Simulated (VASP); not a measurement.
# Ta2O5 (P1) in VASP: single point with PBEsol

Aim: the single point of Ta2O5 with PBEsol.

Program: VASP 6.6.1. These are calculated values, not measurements. Logs are shortened: lines on timing, memory, paths and dates and some standing lists are left out, and cuts for length are marked.

### Step 1. The cell of the first run

The typed cell holds 7 atoms: a = 3.901 Å, b = 3.901 Å, c = 5.749 Å, α = 110.49°, β = 110.49°, γ = 81.18°.

### Step 2. Single point, PBEsol

Input file INCAR:

```
SYSTEM = Ta2O5
PREC     = Accurate       ! precision mode
ENCUT    = 700            ! plane-wave cutoff, eV
EDIFF    = 1E-6           ! SCF threshold, eV
ISMEAR   = 0              ! smearing method
SIGMA    = 0.05           ! smearing width, eV
LREAL    = .FALSE.        ! projectors in reciprocal space
LASPH    = .TRUE.         ! aspherical terms in the spheres
NELM     = 120            ! most SCF steps
ALGO     = Normal         ! electronic algorithm
ISIF     = 2              ! what is computed and relaxed
LWAVE    = .FALSE.        ! write WAVECAR
LCHARG   = .TRUE.         ! write CHGCAR
GGA      = PS             ! functional
LELF     = .TRUE.         ! ELF
LVHAR    = .TRUE.       
NBANDS   = 37             ! bands
GGA_COMPAT= .FALSE.
```

Input file KPOINTS:

```
Automatic mesh
0
G
  8 8 6
  0 0 0
```

Input file POSCAR:

```
Ta2O5
1.0
    2.9621467559     -2.5380406594      0.0166874682
    2.9621467559      2.5380406594      0.0166874682
   -2.6788125954      0.0000000000      5.0872750641
Ta O
2 5
Direct
    0.2312115468      0.1509661098      0.2922341406
    0.8490338902      0.7687884532      0.7077658594
    0.6402922350      0.2312609304      0.6363989225
    0.2483745857      0.1190500417      0.9412299453
    0.2795001799      0.7347047513      0.4849156476
    0.8951548895      0.7658303455      0.0286013499
    0.7829440008      0.3739126962      0.3334323727
```

Potentials or basis: VASP PAW PBE potentials, release 64 (Ta_sv_GW, O).

Run with:

```sh
$ cat potpaw_PBE.64/Ta_sv_GW/POTCAR potpaw_PBE.64/O/POTCAR > POTCAR
$ mpirun -np 1 vasp_std > vasp.out
```

OUTCAR:

```text
SYSTEM = Ta2O5
   PREC = Accurate
   ENCUT = 700
   EDIFF = 1E-6
   ISMEAR = 0
   LREAL = .FALSE.
   LASPH = .TRUE.
   NELM = 120
   ISIF = 2
   GGA = PS

 ion  position               nearest neighbor table
   1  0.231  0.151  0.292-   7 1.88   6 1.97   4 2.00   3 2.02   5 2.16   5 2.22   7 2.35   2 3.07

   2  0.849  0.769  0.708-   6 1.79   3 1.98   4 2.00   7 2.12   5 2.14   3 2.22   5 2.41   1 3.07

   3  0.640  0.231  0.636-   2 1.98   1 2.02   2 2.22
   4  0.248  0.119  0.941-   2 2.00   1 2.00
   5  0.280  0.735  0.485-   2 2.14   1 2.16   1 2.22   2 2.41
   6  0.895  0.766  0.029-   2 1.79   1 1.97
   7  0.783  0.374  0.333-   1 1.88   2 2.12   1 2.35

  LATTYP: Found a base centered monoclinic cell.
 ALAT       =     5.9243875211
 B/A-ratio  =     0.8568111557
 C/A-ratio  =     0.9704749920
 COS(beta)  =    -0.4609313626

  Lattice vectors:

 A1 = (   2.9621467559,  -2.5380406594,   0.0166874682)
 A2 = (   2.9621467559,   2.5380406594,   0.0166874682)
 A3 = (  -2.6788125954,   0.0000000000,   5.0872750641)

Analysis of symmetry for initial positions (statically):
=====================================================================
 Subroutine PRICEL returns:
 Original cell was already a primitive cell.

 Routine SETGRP: Setting up the symmetry group for a
 base centered monoclinic supercell.

 Subroutine GETGRP returns: Found  1 space group operations
 (whereof  1 operations were pure point group operations)
 out of a pool of  4 trial point group operations.

The static configuration has the point symmetry C_1 .

Analysis of symmetry for dynamics (positions and initial velocities):
=====================================================================
 Subroutine PRICEL returns:
 Original cell was already a primitive cell.

 Routine SETGRP: Setting up the symmetry group for a
 base centered monoclinic supercell.

 Subroutine GETGRP returns: Found  1 space group operations
 (whereof  1 operations were pure point group operations)
 out of a pool of  4 trial point group operations.

The dynamic configuration has the point symmetry C_1 .

 Subroutine INISYM returns: Found  1 space group operations
 (whereof  1 operations are pure point group operations),
 and found     1 'primitive' translations

----------------------------------------------------------------------------------------

                                     Primitive cell

  volume of cell :      76.7197

  direct lattice vectors                    reciprocal lattice vectors
     2.962146756 -2.538040659  0.016687468     0.168297248 -0.197002360  0.088620486
     2.962146756  2.538040659  0.016687468     0.168297248  0.197002360  0.088620486
    -2.678812595  0.000000000  5.087275064    -0.001104110  0.000000000  0.195987495

  length of vectors
     3.900800208  3.900800208  5.749469932     0.273838427  0.273838427  0.195990605

  position of ions in fractional coordinates (direct lattice)
     0.231211547  0.150966110  0.292234141
     0.849033890  0.768788453  0.707765859
     0.640292235  0.231260930  0.636398922
     0.248374586  0.119050042  0.941229945
     0.279500180  0.734704751  0.484915648
     0.895154889  0.765830345  0.028601350
     0.782944001  0.373912696  0.333432373

  ion indices of the primitive-cell ions
   primitive index   ion index
                 1           1
                 2           2
                 3           3
                 4           4
                 5           5
                 6           6
                 7           7

----------------------------------------------------------------------------------------

 KPOINTS: Automatic mesh

Automatic generation of k-mesh.
 Grid dimensions read from file:
 generate k-points for:    8    8    6

 Generating k-lattice:

  Cartesian coordinates                     Fractional coordinates (reciprocal lattice)
     0.021037156 -0.024625295  0.011077561     0.125000000  0.000000000 -0.000000000
     0.021037156  0.024625295  0.011077561     0.000000000  0.125000000 -0.000000000
    -0.000184018  0.000000000  0.032664583     0.000000000  0.000000000  0.166666667

  Length of vectors
     0.034229803  0.034229803  0.032665101

  Shift w.r.t. Gamma in fractional coordinates (k-lattice)
     0.000000000  0.000000000  0.000000000

 Subroutine IBZKPT returns following result:
 ===========================================

 Found    196 irreducible k-points:

 Following reciprocal coordinates:
            Coordinates               Weight
  0.000000  0.000000  0.000000      1.000000
  0.125000  0.000000  0.000000      2.000000
 -0.000000 -0.125000  0.000000      2.000000
  0.250000  0.000000  0.000000      2.000000
 -0.000000 -0.250000  0.000000      2.000000
  0.375000  0.000000  0.000000      2.000000
[... 16 lines left out ...]
  0.375000  0.250000 -0.000000      2.000000
 -0.250000 -0.375000  0.000000      2.000000
 [... further k-points ...]
   k-points           NKPTS =    196   k-points in BZ     NKDIM =    196   number of bands    NBANDS=     37
   number of dos      NEDOS =    301   number of ions     NIONS =      7
   total plane-waves  NPLWV =  64800
   dimension x,y,z NGX =    36 NGY =   36 NGZ =   50
   dimension x,y,z NGXF=    72 NGYF=   72 NGZF=  100
   ions per type =               2   5
   NGX,Y,Z   is equivalent  to a cutoff of  15.34, 15.34, 14.46 a.u.
   NGXF,Y,Z  is equivalent  to a cutoff of  30.69, 30.69, 28.92 a.u.
 SYSTEM =  Ta2O5
   PREC   = accura    normal or accurate (medium, high low for compatibility)
   ISTART =      0    job   : 0-new  1-cont  2-samecut
   ICHARG =      2    charge: 1-file 2-atom 10-const
   ISPIN  =      1    spin polarized calculation?
   LNONCOLLINEAR =      F non collinear calculations
   LSORBIT =      F    spin-orbit coupling
   LASPH  =      T    aspherical Exc in radial PAW
   ENCUT  =  700.0 eV  51.45 Ry    7.17 a.u.   8.42  8.42 12.40*2*pi/ulx,y,z
   NELM   =    120;   NELMIN=  2; NELMDL= -5     # of ELM steps
   EDIFF  = 0.1E-05   stopping-criterion for ELM
   LREAL  =      F    real-space projection
   EDIFFG = 0.1E-04   stopping-criterion for IOM
   NSW    =      0    number of steps for IOM
   IBRION =     -1    ionic relax: 0-MD 1-quasi-New 2-CG
   NFREE  =      0    steps in history (QN), initial steepest desc. (CG)
   ISIF   =      2    stress and relaxation
   ISYM   =      2    0-nonsym 1-usesym 2-fastsym
   POTIM  = 0.5000    time-step for ionic-motion
   TEBEG  =    0.0;   TEEND  =   0.0 temperature during run
   PSTRESS=    0.0 pullay stress
   NELECT =      56.0000    total number of electrons
   NUPDOWN=      -1.0000    fix difference up-down
   EMIN   =  10.00;   EMAX   =-10.00  energy-range for DOS
   EFERMI =   0.00;   METHOD = LEGACY
   ISMEAR =     0;   SIGMA  =   0.05  broadening in eV -4-tet -1-fermi 0-gaus
   EFERMI_NEDOS =   21; number of points for ismear=-14 and -15
   IALGO  =     38    algorithm
   IMIX   =      4    mixing-type and parameters
     AMIX     =   0.40;   BMIX     =  1.00
     AMIX_MAG =   1.60;   BMIX_MAG =  1.00
  volume/ion in A,a.u.               =      10.96        73.96
  Fermi-wavevector in a.u.,A,eV,Ry     =   1.474015  2.785485 29.561655  2.172720
  Thomas-Fermi vector in A             =   2.588838
   LORBIT       =      0    0 simple, 1 ext, 2 COOP (PROOUT), +10 PAW based schemes
   GGA     = PS    functional components
   LHFCALC =     F    Hartree Fock is set to
   AEXX    =    0.0000 exact exchange contribution
   IVDW    =     0    specifies the selected vdW correction
   LEPSILON=     F    determine dielectric tensor
   LRPA    =     F    only Hartree local field effects (RPA)
 non-spin polarized calculation
 Gauss-broadening in eV      SIGMA  =   0.05
  energy-cutoff  :      700.00
  volume of cell :       76.72
 maximum number of plane-waves:      3247
 NGX is ok and might be reduce to    36
   NGX = 17   NGY = 17   NGZ = 25

 number of electron      56.0000000 magnetization

 Free energy of the ion-electron system (eV)
  ---------------------------------------------------
  ext. energy  EPLUGINS =         0.00000000
  ---------------------------------------------------
  free energy    TOTEN  =       -73.53560648 eV

  energy without entropy =      -73.53560648  energy(sigma->0) =      -73.53560648

 E-fermi :   5.9556     XC(G=0): -11.9887

 val. band max:        5.6213462350   @ k =   0.0000   0.0000   0.0000
 cond. band min:       7.8820001556   @ k =   0.5000   0.0000   0.0000
 fundamental gap:      2.2606539206
 Fermi energy:         5.9556321281

 k-point     1 :       0.0000    0.0000    0.0000
  band No.  band energies     occupation
      1     -62.4371      2.00000
      2     -62.3594      2.00000
      3     -29.2778      2.00000
      4     -29.0527      2.00000
      5     -28.8866      2.00000
      6     -28.8502      2.00000
[... 29 lines left out ...]
     36      12.0897      0.00000
     37      12.9229      0.00000

 k-point     2 :       0.1250    0.0000    0.0000
  band No.  band energies     occupation
      1     -62.4368      2.00000
      2     -62.3596      2.00000
      3     -29.2686      2.00000
      4     -29.0550      2.00000
      5     -28.8961      2.00000
      6     -28.8558      2.00000
[... 29 lines left out ...]
     36      12.1580      0.00000
     37      12.8882      0.00000

 k-point     3 :      -0.0000   -0.1250    0.0000
  band No.  band energies     occupation
      1     -62.4368      2.00000
      2     -62.3596      2.00000
      3     -29.2689      2.00000
      4     -29.0560      2.00000
      5     -28.8914      2.00000
      6     -28.8554      2.00000
[... 29 lines left out ...]
     36      12.2492      0.00000
     37      12.8165      0.00000
[... 761 lines left out ...]
 k-point    23 :       0.3750    0.2500   -0.0000
  band No.  band energies     occupation
      1     -62.4342      2.00000
      2     -62.3604      2.00000
      3     -29.1888      2.00000
      4     -29.1021      2.00000
      5     -28.9406      2.00000
      6     -28.8901      2.00000
[... 29 lines left out ...]
     36      12.1548      0.00000
     37      12.6575      0.00000

 k-point    24 :      -0.2500   -0.3750    0.0000
  band No.  band energies     occupation
      1     -62.4342      2.00000
      2     -62.3603      2.00000
      3     -29.1852      2.00000
      4     -29.1101      2.00000
      5     -28.9314      2.00000
      6     -28.8980      2.00000
[... 29 lines left out ...]
     36      12.0599      0.00000
     37      12.7395      0.00000

 [... further k-points ...]

------------------------ aborting loop because EDIFF is reached ----------------------------------------

  FORCE on cell =-STRESS in cart. coord.  units (eV):
  Direction    XX          YY          ZZ          XY          YZ          ZX
  --------------------------------------------------------------------------------------
  -------------------------------------------------------------------------------------
  Total        0.5905595      0.0843693      2.5530659     -0.7046634      0.2547305     -0.3780779
  in kB       12.3329641      1.7619289     53.3170146    -14.7158554      5.3196715     -7.8955988
  external PRESSURE =      22.4706358 kB  Pullay stress =       0.0000000 kB

 VOLUME and BASIS-vectors are now :
 -----------------------------------------------------------------------------
  energy-cutoff  :      700.00
  volume of cell :       76.72
      direct lattice vectors                 reciprocal lattice vectors
     2.962146756 -2.538040659  0.016687468     0.168297248 -0.197002360  0.088620486
     2.962146756  2.538040659  0.016687468     0.168297248  0.197002360  0.088620486
    -2.678812595  0.000000000  5.087275064    -0.001104110  0.000000000  0.195987495

 POSITION                                       TOTAL-FORCE (eV/Angst)
 -----------------------------------------------------------------------------------
      0.34923     -0.20367      1.49305         1.543990     -0.258529     -1.252791
      2.89626     -0.20367      3.62760         1.859376      0.477969     -2.432673
      0.87687     -1.03814      3.25208        -0.344307     -0.121369      0.535885
     -1.43301     -0.32823      4.79443        -1.089489      0.037635      0.845661
      1.70523      1.15533      2.48382         0.078846     -0.040007      0.016217
      4.84346     -0.32823      0.17322        -1.685974     -0.192803      1.946928
      2.53358     -1.03814      1.71557        -0.362441      0.097105      0.340773
 -----------------------------------------------------------------------------------
    total drift:                                0.000400     -0.000176     -0.000538

  FREE ENERGIE OF THE ION-ELECTRON SYSTEM (eV)
  ---------------------------------------------------
  free  energy   TOTEN  =       -73.5356064801 eV

  energy  without entropy=      -73.5356064801  energy(sigma->0) =      -73.53560648
```

Run time: 11 min. Hardware: 1 thread of Intel Xeon 6975P-C (Granite Rapids), shared host; peak memory 0.76 GiB.

Results:

```
Free energy            : -73.5356 eV
Pressure               : 2.2 GPa
Largest force          : 3.099 eV/Å
Band gap on the k mesh : 2.26 eV (least direct gap 2.72 eV)
```

Forces on the atoms (eV/Å):
```
Ta   1.544 -0.259 -1.253
Ta   1.859  0.478 -2.433
O   -0.344 -0.121  0.536
O   -1.089  0.038  0.846
O    0.079 -0.040  0.016
O   -1.686 -0.193  1.947
O   -0.362  0.097  0.341
```

Caveat: the cell differs from its parent crystal (all O atoms moved +0.113 Å, as atom 3 towards its neighbour atom 7 (O) at 2.260 Å); the stress differs along the axes, from 0 to 5 GPa; the PAW data sets were made with another functional, which shifts forces and pressure a little; spin-orbit coupling is left out, which moves the levels of the heavy elements. A k mesh can miss the band edges.
